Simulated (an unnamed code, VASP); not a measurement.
# Cu2S: VASP beside the unnamed code, part 2 of 2

Aim: how closely do two programs agree when they are given the same cell, functional and k mesh? The cell is taken from a series of runs on this material, whose earlier steps may have relaxed, scaled, displaced or heated it; both programs get it as it stands.

VASP 6.6.1 and the unnamed code.

So far: Starting point; VASP: relaxation of cell and atoms, PBEsol with D4.

## (3) the unnamed code: relaxation of cell and atoms, PBEsol with D4

Level of this step: the unnamed code beside VASP: Kohn-Sham DFT, plane waves, PBEsol with D4 (unnamed code).

The unnamed code runs on its default PAW (the set named soft_2) files.

The same cell, functional, mesh and smearing now go to the unnamed code, which takes its cutoff from its data sets.

input.yaml reads:

```yaml
crystal:
  lattice:
    - [-1.8238740937, 3.0599125765, 1.8891828215]
    - [1.8238740937, -3.0599125765, 1.8891828215]
    - [1.8238740937, 3.0599125765, -1.8891828215]
  atoms:
    - { symbol: Cu, position: [0.3162389287, 0.610141355, 0.7060975737] }
    - { symbol: Cu, position: [0.9040437813, 0.610141355, 0.2939024263] }
    - { symbol: S, position: [0.94811729, 0.94811729, 0.0] }
kpoints:
  mp_grid: { grid: [16, 16, 16] }
hamiltonian:
  xc: pbesol
  dispersion: d4
scf:
  occupations: { method: gaussian, width: 0.1 }
output:
  forces: true
  stress: true
  eigenvalues: true
relax:
  adjacent_minimum: "off"
  f_tol: 0.005
  max_steps: 80
  cell: { stress_tol: 0.05 }
```

Command:

```bash
dft run input.yaml --threads 2 --pin off --max-ram 5120MiB --backend cpu --events-out ev --progress --plain --runs-dir out
```

Numbers of over 12 decimals in the logs are rounded to 6 here.

Log:

```text
Engine: dft, x86_64-unknown-linux-gnu
Pseudopotentials: kind: paw
Pseudopotential: Cu, paw, valence charge 19, recommended cutoff 420 eV (normal), Cu.paw
Pseudopotential: S, paw, valence charge 6, recommended cutoff 420 eV (normal), S.paw
Functional definition: PBEsol
  exchange = pbesol_x
  correlation = pbesol_c
Crystal: 3 atoms, lattice volume = 42.173 Å³
Basis set: ecut = 420 eV, 803 PW (Γ), exchange–correlation on 54×54×54 points (8 copies of the dense FFT grid, shifted against one another)
Bands: 27, of which v1, the nominal top of the filled ones, is band 22 counted from 1 (21 counted from 0)
Symmetry: 4 space group operations
Space group: Imm2 (ITA 44), of the structure as read, at distance tolerance 3.5e-5 Å
k-points: 621 of 4096 (time reversal used)
Non-local potential: Cu, projectors of the file, l = 0: 3, l = 1: 2, l = 2: 3, l = 3: 1
Non-local potential: S, projectors of the file, l = 0: 2, l = 1: 2, l = 2: 2
PAW form: soft (Blöchl's): semilocal exchange-correlation on the pseudo side does not see the compensation charge
PAW frozen core: Cu, regenerated for the run's functional, and the local potential with it (the file was generated under x = pbe(κ = 0.804, μ = 0.219515), c = pbe(β = 0.066725))
PAW frozen core: S, regenerated for the run's functional, and the local potential with it (the file was generated under x = pbe(κ = 0.804, μ = 0.219515), c = pbe(β = 0.066725))
PAW one-centre angular grid: Cu, 590 points (default); XC on 64 Gauss nodes
PAW one-centre angular grid: S, 110 points (default); XC on 64 Gauss nodes
Initial density: superposition of atomic densities (neutral atoms: chi_scale 0, normalization atom), corrected by the library's trained network
Initial wavefunctions: pseudopotential atomic-orbital guess
Functional: x = pbesol(κ = 0.804, μ = 0.123457), c = pbesol(β = 0.046)
SCF iter   1: F=—  HF=-14063.555708 eV  |F-HF|=—  |Δ(HF+E_count)|=         —  Δρ=1.48e-2  dr2=5.32e-2  ethr=1.77e-3  ⟨swp⟩=5.0  Hψ=70084  notcnv=0
preconditioner: auto → Kerker (q_TF=auto, 2.748 Å⁻¹)  [metal: Δε(μ)=0.004 eV  Ē_g=9.453 eV  σ=0.100 eV  W_gap=0.02  n_scr=14 (ndim 8)  ℏωp=30.3 eV  f_vac=0.031  D(μ)=0.05/eV (n_scr^D=0)]
SCF iter   2: F=—  HF=-14063.549779 eV  |F-HF|=—  |Δ(HF+E_count)|=   5.93e-3  Δρ=8.38e-3  dr2=2.11e-2  ethr=1.21e-4  ⟨swp⟩=2.8  Hψ=36466  notcnv=0  defer=601
SCF iter   3: F=—  HF=-14063.543244 eV  |F-HF|=—  |Δ(HF+E_count)|=   6.53e-3  Δρ=3.42e-3  dr2=4.80e-3  ethr=4.79e-5  ⟨swp⟩=2.0  Hψ=25554  notcnv=0  defer=601
SCF iter   4: F=—  HF=-14063.542008 eV  |F-HF|=—  |Δ(HF+E_count)|=   1.24e-3  Δρ=5.84e-4  dr2=2.08e-4  ethr=1.09e-5  ⟨swp⟩=2.0  Hψ=23035  notcnv=0  defer=601
SCF iter   5: F=—  HF=-14063.541999 eV  |F-HF|=—  |Δ(HF+E_count)|=   9.46e-6  Δρ=2.86e-4  dr2=3.75e-5  ethr=4.73e-7  ⟨swp⟩=2.5  Hψ=24703  notcnv=0  defer=601
SCF iter   6: F=—  HF=-14063.541997 eV  |F-HF|=—  |Δ(HF+E_count)|=   1.97e-6  Δρ=1.10e-4  dr2=4.84e-6  ethr=8.51e-8  ⟨swp⟩=2.0  Hψ=23955  notcnv=0  defer=601
SCF iter   7: F=—  HF=-14063.541998 eV  |F-HF|=—  |Δ(HF+E_count)|=   1.24e-6  Δρ=9.09e-5  dr2=2.70e-6  ethr=1.10e-8  ⟨swp⟩=1.0  Hψ=16166  notcnv=0  defer=601
SCF iter   8: F=-14063.541998 eV  HF=-14063.541998 eV  |F-HF|=1.47e-8  |Δ(HF+E_count)|=   3.40e-7  Δρ=1.30e-5  dr2=4.57e-8  ethr=2.27e-10  ⟨swp⟩=7.0  Hψ=78687  notcnv=0
SCF 1 converged in 8 iterations: F = -14063.541998 eV  dr2 = 4.57e-8
  greatest PAW one-centre occupation: 1.000 electrons in one spin orbital (limit 2), on the Cu atom at site 1 (counted from 0), in its partial waves of l = 0
relax step   1: F+E_penalty+E_count = -14063.54199770 eV  Δ(F+E_penalty+E_count) = +0.000e0 eV  max|allowed force component| = 1.166e-3 eV/Å  Δτ_max = 0.0000 Å  P = +0.003 GPa  Ω = 42.173 Å³  (8 SCF iters, dr2 threshold 1.00e-7 eV, accepted)
Initial density: handed on by an earlier stage of this run
Initial wavefunctions: pseudopotential atomic-orbital guess (no wavefunctions were taken with the density)
iter 1 solved again at ethr=2.60e-7 eV; its pass at ethr=3.10e-3 eV (dr2=1.14e-4 eV) is discarded
SCF iter   1: F=—  HF=-14063.541998 eV  |F-HF|=—  |Δ(HF+E_count)|=         —  Δρ=1.36e-5  dr2=4.90e-8  ethr=2.60e-7  ⟨swp⟩=3.0  Hψ=109124  notcnv=0
eigensolver tolerance schedule: the retry pair's looser diagonalisation over-reported the residual by 2335.93 of it (diagonalisation noise at 0.24 of the residual, at the tolerance the schedule requests for it); recorded, not acted on — ethr = c·dr2/N_el stays at c = 1.0e-1
preconditioner: auto → Kerker (q_TF=auto, 2.748 Å⁻¹)  [metal: Δε(μ)=0.042 eV  Ē_g=9.514 eV  σ=0.100 eV  W_gap=0.23  n_scr=14 (ndim 8)  ℏωp=30.3 eV  f_vac=0.029  D(μ)=0.05/eV (n_scr^D=0)]
SCF iter   2: F=—  HF=-14063.541998 eV  |F-HF|=—  |Δ(HF+E_count)|=   5.72e-7  Δρ=1.24e-5  dr2=3.98e-8  ethr=1.11e-10  ⟨swp⟩=2.0  Hψ=30157  notcnv=0
SCF iter   3: F=—  HF=-14063.541998 eV  |F-HF|=—  |Δ(HF+E_count)|=   2.09e-8  Δρ=1.72e-5  dr2=6.60e-8  ethr=9.04e-11  ⟨swp⟩=3.0  Hψ=30399  notcnv=0
SCF iter   4: F=—  HF=-14063.541998 eV  |F-HF|=—  |Δ(HF+E_count)|=   1.86e-8  Δρ=1.78e-6  dr2=1.58e-9  ethr=9.04e-11  ⟨swp⟩=2.6  Hψ=28064  notcnv=0
SCF iter   5: F=—  HF=-14063.541998 eV  |F-HF|=—  |Δ(HF+E_count)|=   1.53e-9  Δρ=1.93e-6  dr2=1.37e-9  ethr=3.58e-12  ⟨swp⟩=2.0  Hψ=24842  notcnv=0
SCF iter   6: F=—  HF=-14063.541998 eV  |F-HF|=—  |Δ(HF+E_count)|=  6.00e-11  Δρ=4.67e-7  dr2=9.08e-11  ethr=3.11e-12  ⟨swp⟩=2.1  Hψ=22384  notcnv=0
SCF iter   7: F=-14063.541998 eV  HF=-14063.541998 eV  |F-HF|=1.09e-11  |Δ(HF+E_count)|=  2.91e-11  Δρ=2.21e-7  dr2=1.67e-11  ethr=1.00e-12  ⟨swp⟩=5.0  Hψ=70191  notcnv=0
SCF 2 converged in 7 iterations: F = -14063.541998 eV  dr2 = 1.67e-11
relax step   2: F+E_penalty+E_count = -14063.54199770 eV  Δ(F+E_penalty+E_count) = -3.802e-9 eV  max|allowed force component| = 1.164e-3 eV/Å  Δτ_max = 0.0000 Å  P = +0.003 GPa  Ω = 42.173 Å³  stress off target by 1.05e-2 GPa  SCF on the basis re-selected at this cell (its energy is not comparable with the rows above)  (7 SCF iters)
basis re-selected at this cell: Δ(F+E_penalty+E_count) = -3.802e-9 eV, ΔP = +0.000 GPa vs the last step (what re-selecting the basis moved, of the pressure what is left beyond the Pulay correction that the steps carried, after the strain that the cell walked since its last selection, with what the two solves' SCF thresholds leave and, on support functions, any second-order correction that the steps lacked; it is no m [...]
SCF converged after 7 iterations
Free energy (F): -14063.541998 eV
Harris-Foulkes:  -14063.541998 eV  (|F-HF|=1.09e-11)
Internal energy: -14063.541758 eV  (E = F + TS)
E sigma→0 (E₀):  -14063.541878 eV
Entropy (-TS):   -0.000239 eV (-0.080 meV/atom)
Fermi energy:    13.397634 eV
--- Per-component energies (eV) ---
  E_band       = -841.518062
  E_kinetic    = 710.910724
  E_local      = -9909.547094  (includes V_loc(G=0)·N_el)
  E_nonlocal   = 824.596167
  E_hartree    = 4386.947660
  E_xc         = -273.973757
  E_vxc        = -317.973526  (∫ρ·V_xc dr)
  E_paw        = -3847.559634  (= ΣΔE_a)
  E_vpaw       = -923.399879  (= ΣTr[D̂ρ^β])
  E_aug_tail   = 0.000492  (compensation charges beyond the density's cutoff)
  E_ewald      = -5954.582379
  E_disp       = -0.808291  (pairwise vdW)
  E_core_change = 0.474354  (= ΣΔE_core)
  E_smearing   = -0.000239  (= −TS)
  E_closure    = -0.000000  (closes the sum)
  Σ components = -14063.541998   (vs F -14063.541998, Δ=0.00e0)
--- Forces (eV/Å), atoms counted from 1 ---
  atom   1  Cu     0.00000000     0.00116384     0.00022024
  atom   2  Cu     0.00000000    -0.00116384     0.00022024
  atom   3  S      0.00000000     0.00000000    -0.00044061
  max |Σ_I F_I| component: 1.18e-7 eV/Å
--- Stress (GPa, compression-positive) ---
        0.010508       0.000000       0.000000
        0.000000       0.002915       0.000000
        0.000000       0.000000      -0.003526
  P = ⅓ Tr σ = 0.0033 GPa (0.033 kbar)
--- Band table (eV; the first three rows and the last of 621) ---
  k-point 0: bands = [... 18 lower, 10.9014, 11.5879, 12.3804, 12.9074, 13.5829, 16.7315, 17.8231, 18.2977, ... 1 higher]
  k-point 1: bands = [... 18 lower, 10.8881, 11.5669, 12.2923, 12.7481, 13.7792, 16.6000, 17.9388, 18.3689, ... 1 higher]
  k-point 2: bands = [... 18 lower, 10.8511, 11.5099, 12.0136, 12.5375, 14.0818, 16.4228, 18.2742, 18.5045, ... 1 higher]
  k-point 620: bands = [... 18 lower, 10.5201, 10.7896, 11.0078, 11.1687, 14.2368, 15.9656, 19.5116, 22.5387, ... 1 higher]
--- Relaxed structure (1 steps of the walk, 1 accepted, 1 SCFs on fresh bases) ---
  F+E_penalty+E_count = -14063.54199770 eV   max|allowed force component| = 1.164e-3 eV/Å   (the final SCF, on the basis selected at the relaxed cell)
  cell:  # Å, volume = 42.1733 Å³
    - [-1.8238740937, 3.0599125765, 1.8891828215]
    - [1.8238740937, -3.0599125765, 1.8891828215]
    - [1.8238740937, 3.0599125765, -1.8891828215]
  atoms:
    - { symbol: Cu, position: [0.316239, 0.610141, 0.7060975737] }
    - { symbol: Cu, position: [0.9040437813, 0.610141355, 0.2939024263] }
    - { symbol: S, position: [0.94811729, 0.94811729, 0.0] }
```

Run time: 61 s. Hardware: 2 threads of Intel Xeon Platinum 8488C (Sapphire Rapids), shared host; peak memory 0.97 GiB.

Reading the cycles: dr2 is the Hartree energy of the density residual (eV), the measure of convergence; HF is the Harris–Foulkes estimate of the energy, which meets the free energy F at convergence.

## (4) Differences

Known differences besides the potentials themselves: the data sets hold 44 valence electrons in the unnamed code (on its default PAW (the set named soft_2) files) and 28 in VASP; the cutoff is 420 eV in the unnamed code and 600 eV in VASP; the unnamed code makes its cores anew for this functional, VASP keeps those of its PBE data sets; the unnamed code adds a Pulay correction to the stress that steers its cell, VASP none. Total energies have different zeros and are not compared.

Compared:

```csv
quantity,unnamed code,VASP,difference
volume (Å³),42.17,42.31,-0.31 %
"edge a after relaxation, in the typed setting (Å)",4.032,4.034,-0.04 %
```

## (5) Summary of results

* difference in volume (relaxation of cell and atoms, PBEsol with D4): -0.31 %

**Reading.** The difference in volume is -0.31 % (relaxation of cell and atoms, PBEsol with D4), within the 1.2 % picked in this series as the mark of a large difference, as far as the stopping tolerances let one tell. The data sets hold unlike numbers of valence electrons (44 in the unnamed code and 28 in VASP), so part of the differences may come from the potentials. 1 further pair of this series is not shown here. How closely two codes agree says nothing of how well the functional describes the real material.

[Lines on the potential files, build, host, timing and source positions are cut from VASP's logs without a mark.]

[Logs are printed without paths, hosts, clocks, repeated set-up lines and the standing remarks that a program may print on its own settings, such as how far it seeks lower states.]

[Hosts, paths, dates, database ids (printed as entryN), source tags and the programs' standing remarks are cut or masked in the printed files.]

[VASP runs that did not converge can be left out without a line of their own.]
